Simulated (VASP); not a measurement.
# InBi (P4/nmm) in VASP: single point with r2SCAN

Aim: the single point of InBi with r2SCAN.

All numbers are computed with VASP 6.6.1; they aren't measurements. Logs are shortened: lines on timing, memory, paths and dates and some standing lists are left out, and cuts for length are marked.

## Step 1: The cell of the first run

Symmetry: P4/nmm, No. 129, tetragonal system. Conventional cell: a = 4.911 Å, b = 4.911 Å, c = 5.222 Å, α = 90.00°, β = 90.00°, γ = 90.00°. In (site symmetry -4m2) has 8 Bi at 3.09 to 4.15 Å and 4 In at 3.47 Å within 4.2 Å. Within 4.2 Å of Bi (site symmetry 4mm) lie 8 In at 3.09 to 4.15 Å and 4 Bi at 3.77 Å.

## Step 2: Single point, r2SCAN

POSCAR

```
InBi
1.0
    4.9108192000      0.0000000000      0.0000000000
    0.0000000000      4.9108192000      0.0000000000
    0.0000000000      0.0000000000      5.2222825100
In Bi
2 2
Direct
    0.5000000000      0.5000000000      0.0000000000
    0.0000000000      0.0000000000      0.0000000000
    0.5000000000      0.0000000000      0.3600142200
    0.0000000000      0.5000000000      0.6399857800
```

INCAR.step1

```
PREC = Accurate
ENCUT = 520
ISMEAR = -5
SIGMA = 0.03
LREAL = False
LASPH = True
NELM = 100
GGA = PE
ALGO = Normal
EDIFF = 1E-4
LWAVE = True
LCHARG = False
```

INCAR.step2

```
PREC = Accurate
ENCUT = 520
EDIFF = 1E-6
ISMEAR = -1
SIGMA = 0.03
LREAL = False
LASPH = True
NELM = 100
ALGO = Normal
ISIF = 2
LWAVE = False
LCHARG = False
METAGGA = R2SCAN
LMIXTAU = True
LORBIT = 11
ISTART = 1
```

KPOINTS

```
regular mesh
0
Gamma
  8 8 7
```

Potentials or basis: VASP PAW PBE potentials, release 64 (In_d, Bi_d).

Run with:

```
> cat potpaw_PBE.64/In_d/POTCAR potpaw_PBE.64/Bi_d/POTCAR > POTCAR
> cp INCAR.step1 INCAR
> mpirun -np 1 vasp_std > vasp.out
> cp INCAR.step2 INCAR
> mpirun -np 1 vasp_std > vasp.out
```

OUTCAR:

```text
PREC = Accurate
   ENCUT = 520
   EDIFF = 1E-6
   ISMEAR = -1
   LREAL = False
   LASPH = True
   NELM = 100
   ISIF = 2
   METAGGA = R2SCAN
   LORBIT = 11
   ISTART = 1

 ion  position               nearest neighbor table
   1  0.500  0.500  0.000-   3 3.09   4 3.09   3 3.09   4 3.09   2 3.47   2 3.47   2 3.47   2 3.47

   2  0.000  0.000  0.000-   3 3.09   4 3.09   4 3.09   3 3.09   1 3.47   1 3.47   1 3.47   1 3.47

   3  0.500  0.000  0.360-   1 3.09   2 3.09   1 3.09   2 3.09   4 3.77   4 3.77   4 3.77   4 3.77

   4  0.000  0.500  0.640-   1 3.09   2 3.09   2 3.09   1 3.09   3 3.77   3 3.77   3 3.77   3 3.77

  LATTYP: Found a simple tetragonal cell.
 ALAT       =     4.9108192000
 C/A-ratio  =     1.0634239008

  Lattice vectors:

 A1 = (   4.9108192000,   0.0000000000,   0.0000000000)
 A2 = (   0.0000000000,   4.9108192000,   0.0000000000)
 A3 = (   0.0000000000,   0.0000000000,   5.2222825100)

Analysis of symmetry for initial positions (statically):
=====================================================================
 Subroutine PRICEL returns:
 Original cell was already a primitive cell.

 Routine SETGRP: Setting up the symmetry group for a
 simple tetragonal supercell.

 Subroutine GETGRP returns: Found 16 space group operations
 (whereof  8 operations were pure point group operations)
 out of a pool of 16 trial point group operations.

The static configuration has the point symmetry D_2d.
 The point group associated with its full space group is D_4h.

Analysis of symmetry for dynamics (positions and initial velocities):
=====================================================================
 Subroutine PRICEL returns:
 Original cell was already a primitive cell.

 Routine SETGRP: Setting up the symmetry group for a
 simple tetragonal supercell.

 Subroutine GETGRP returns: Found 16 space group operations
 (whereof  8 operations were pure point group operations)
 out of a pool of 16 trial point group operations.

The dynamic configuration has the point symmetry D_2d.
 The point group associated with its full space group is D_4h.

 Subroutine INISYM returns: Found 16 space group operations
 (whereof  8 operations are pure point group operations),
 and found     1 'primitive' translations

----------------------------------------------------------------------------------------

                                     Primitive cell

  volume of cell :     125.9413

  direct lattice vectors                    reciprocal lattice vectors
     4.910819200  0.000000000  0.000000000     0.203632013  0.000000000  0.000000000
     0.000000000  4.910819200  0.000000000     0.000000000  0.203632013  0.000000000
     0.000000000  0.000000000  5.222282510     0.000000000  0.000000000  0.191487151

  length of vectors
     4.910819200  4.910819200  5.222282510     0.203632013  0.203632013  0.191487151

  position of ions in fractional coordinates (direct lattice)
     0.500000000  0.500000000  0.000000000
     0.000000000  0.000000000  0.000000000
     0.500000000  0.000000000  0.360014220
     0.000000000  0.500000000  0.639985780

  ion indices of the primitive-cell ions
   primitive index   ion index
                 1           1
                 2           2
                 3           3
                 4           4

----------------------------------------------------------------------------------------

 KPOINTS: regular mesh

Automatic generation of k-mesh.
 Grid dimensions read from file:
 generate k-points for:    8    8    7

 Generating k-lattice:

  Cartesian coordinates                     Fractional coordinates (reciprocal lattice)
     0.025454002  0.000000000  0.000000000     0.125000000  0.000000000  0.000000000
     0.000000000  0.025454002  0.000000000     0.000000000  0.125000000  0.000000000
     0.000000000  0.000000000  0.027355307     0.000000000  0.000000000  0.142857143

  Length of vectors
     0.025454002  0.025454002  0.027355307

  Shift w.r.t. Gamma in fractional coordinates (k-lattice)
     0.000000000  0.000000000  0.000000000

 Subroutine IBZKPT returns following result:
 ===========================================

 Found     60 irreducible k-points:

 Following reciprocal coordinates:
            Coordinates               Weight
  0.000000  0.000000  0.000000      1.000000
  0.125000  0.000000  0.000000      4.000000
  0.250000  0.000000  0.000000      4.000000
  0.375000  0.000000  0.000000      4.000000
  0.500000  0.000000  0.000000      2.000000
  0.125000  0.125000  0.000000      4.000000
[... 16 lines left out ...]
  0.375000  0.125000  0.142857     16.000000
  0.500000  0.125000  0.142857      8.000000
 [... further k-points ...]
   k-points           NKPTS =     60   k-points in BZ     NKDIM =     60   number of bands    NBANDS=     33
   number of dos      NEDOS =    301   number of ions     NIONS =      4
   total plane-waves  NPLWV =  64000
   dimension x,y,z NGX =    40 NGY =   40 NGZ =   40
   dimension x,y,z NGXF=    80 NGYF=   80 NGZF=   80
   ions per type =               2   2
   NGX,Y,Z   is equivalent  to a cutoff of  13.54, 13.54, 12.73 a.u.
   NGXF,Y,Z  is equivalent  to a cutoff of  27.08, 27.08, 25.47 a.u.
 SYSTEM =  unknown system
   PREC   = accura    normal or accurate (medium, high low for compatibility)
   ISTART =      1    job   : 0-new  1-cont  2-samecut
   ICHARG =      0    charge: 1-file 2-atom 10-const
   ISPIN  =      1    spin polarized calculation?
   LNONCOLLINEAR =      F non collinear calculations
   LSORBIT =      F    spin-orbit coupling
   LASPH  =      T    aspherical Exc in radial PAW
   ENCUT  =  520.0 eV  38.22 Ry    6.18 a.u.   9.13  9.13  9.71*2*pi/ulx,y,z
   NELM   =    100;   NELMIN=  2; NELMDL=  0     # of ELM steps
   EDIFF  = 0.1E-05   stopping-criterion for ELM
   LREAL  =      F    real-space projection
   EDIFFG = 0.1E-04   stopping-criterion for IOM
   NSW    =      0    number of steps for IOM
   IBRION =     -1    ionic relax: 0-MD 1-quasi-New 2-CG
   NFREE  =      0    steps in history (QN), initial steepest desc. (CG)
   ISIF   =      2    stress and relaxation
   ISYM   =      2    0-nonsym 1-usesym 2-fastsym
   POTIM  = 0.5000    time-step for ionic-motion
   TEBEG  =    0.0;   TEEND  =   0.0 temperature during run
   PSTRESS=    0.0 pullay stress
   NELECT =      56.0000    total number of electrons
   NUPDOWN=      -1.0000    fix difference up-down
   EMIN   =  10.00;   EMAX   =-10.00  energy-range for DOS
   EFERMI =   0.00;   METHOD = LEGACY
   ISMEAR =    -1;   SIGMA  =   0.03  broadening in eV -4-tet -1-fermi 0-gaus
   EFERMI_NEDOS =   21; number of points for ismear=-14 and -15
   IALGO  =     38    algorithm
   IMIX   =      4    mixing-type and parameters
     AMIX     =   0.40;   BMIX     =  1.00
     AMIX_MAG =   1.60;   BMIX_MAG =  1.00
  volume/ion in A,a.u.               =      31.49       212.47
  Fermi-wavevector in a.u.,A,eV,Ry     =   1.249534  2.361277 21.243256  1.561335
  Thomas-Fermi vector in A             =   2.383570
   LORBIT       =     11    0 simple, 1 ext, 2 COOP (PROOUT), +10 PAW based schemes
   METAGGA = R2SCAN    functional components
   LHFCALC =     F    Hartree Fock is set to
   AEXX    =    0.0000 exact exchange contribution
   IVDW    =     0    specifies the selected vdW correction
   LEPSILON=     F    determine dielectric tensor
   LRPA    =     F    only Hartree local field effects (RPA)
 non-spin polarized calculation
  energy-cutoff  :      520.00
  volume of cell :      125.94
 maximum number of plane-waves:      3410
 NGX is ok and might be reduce to    40
   NGX = 19   NGY = 19   NGZ = 19

 number of electron      55.9999988 magnetization

 Free energy of the ion-electron system (eV)
  ---------------------------------------------------
  ext. energy  EPLUGINS =         0.00000000
  ---------------------------------------------------
  free energy    TOTEN  =      -162.25884154 eV

  energy without entropy =     -162.25580786  energy(sigma->0) =     -162.25732470

 E-fermi :   6.3271     XC(G=0): -10.3885

 val. band max:        6.2409651208   @ k =   0.1250   0.0000   0.2857
 cond. band min:       6.3581392284   @ k =   0.1250   0.1250   0.2857
 fundamental gap:      0.1171741076
 Fermi energy:         6.3271352142

 k-point     1 :       0.0000    0.0000    0.0000
  band No.  band energies     occupation
      1     -16.8096      2.00000
      2     -16.8079      2.00000
      3     -16.7840      2.00000
      4     -16.7840      2.00000
      5     -16.7696      2.00000
      6     -16.7680      2.00000
[... 25 lines left out ...]
     32       9.5818      0.00000
     33       9.5818      0.00000

 k-point     2 :       0.1250    0.0000    0.0000
  band No.  band energies     occupation
      1     -16.8093      2.00000
      2     -16.8062      2.00000
      3     -16.7855      2.00000
      4     -16.7847      2.00000
      5     -16.7730      2.00000
      6     -16.7689      2.00000
[... 25 lines left out ...]
     32       9.6780      0.00000
     33       9.8432      0.00000
[... 754 lines left out ...]
     32       9.5311      0.00000
     33      10.0283      0.00000

 k-point    24 :       0.5000    0.1250    0.1429
  band No.  band energies     occupation
      1     -16.7993      2.00000
      2     -16.7993      2.00000
      3     -16.7901      2.00000
      4     -16.7901      2.00000
      5     -16.7797      2.00000
      6     -16.7797      2.00000
[... 25 lines left out ...]
     32       9.0774      0.00000
     33      10.5760      0.00000

 [... further k-points ...]

------------------------ aborting loop because EDIFF is reached ----------------------------------------

  FORCE on cell =-STRESS in cart. coord.  units (eV):
  Direction    XX          YY          ZZ          XY          YZ          ZX
  --------------------------------------------------------------------------------------
  -------------------------------------------------------------------------------------
  Total       -0.3499928     -0.3499928      0.1453826      0.0000000     -0.0000000      0.0000000
  in kB       -4.4524750     -4.4524750      1.8495017      0.0000000     -0.0000000      0.0000000
  external PRESSURE =      -2.3518161 kB  Pullay stress =       0.0000000 kB

 VOLUME and BASIS-vectors are now :
 -----------------------------------------------------------------------------
  energy-cutoff  :      520.00
  volume of cell :      125.94
      direct lattice vectors                 reciprocal lattice vectors
     4.910819200  0.000000000  0.000000000     0.203632013  0.000000000  0.000000000
     0.000000000  4.910819200  0.000000000     0.000000000  0.203632013  0.000000000
     0.000000000  0.000000000  5.222282510     0.000000000  0.000000000  0.191487151

 POSITION                                       TOTAL-FORCE (eV/Angst)
 -----------------------------------------------------------------------------------
      2.45541      2.45541      0.00000        -0.000000      0.000000      0.000000
      0.00000      0.00000      0.00000         0.000000      0.000000      0.000000
      2.45541      0.00000      1.88010        -0.000000      0.000000      0.025399
      0.00000      2.45541      3.34219         0.000000      0.000000     -0.025399
 -----------------------------------------------------------------------------------
    total drift:                               -0.000000     -0.000000     -0.000000

  FREE ENERGIE OF THE ION-ELECTRON SYSTEM (eV)
  ---------------------------------------------------
  free  energy   TOTEN  =      -162.2588415445 eV

  energy  without entropy=     -162.2558078551  energy(sigma->0) =     -162.25732470

 total charge

# of ion       s       p       d       tot
------------------------------------------
    1        0.941   0.563   9.854  11.358
    2        0.941   0.563   9.854  11.358
    3        1.490   1.402   9.894  12.786
    4        1.490   1.402   9.894  12.786
--------------------------------------------------
tot          4.862   3.932  39.495  48.289
```

Wall time 9 min (1 thread of Intel Xeon Platinum 8488C (Sapphire Rapids), shared host); peak memory 0.4 GiB.

Results:

| Quantity | Value |
| --- | --- |
| Free energy | -162.2588 eV |
| Pressure | -0.2 GPa |
| Largest force | 0.025 eV/Å |
| Band gap on the k mesh | zero (bands 28 and 29 overlap by 1.87 eV) |
| Valence electrons inside the program's atomic spheres | In 11.36; Bi 12.79 |

Forces in eV/Å, atoms in the order of the input:
```
In   0.000  0.000  0.000
In   0.000  0.000  0.000
Bi   0.000  0.000  0.025
Bi   0.000  0.000 -0.025
```

Caveat: the PAW data sets were made with another functional, which shifts forces and pressure a little; spin-orbit coupling is left out, which moves the levels of the heavy elements.

The gap in the log of VASP goes by the Fermi energy; the results here count the filled bands.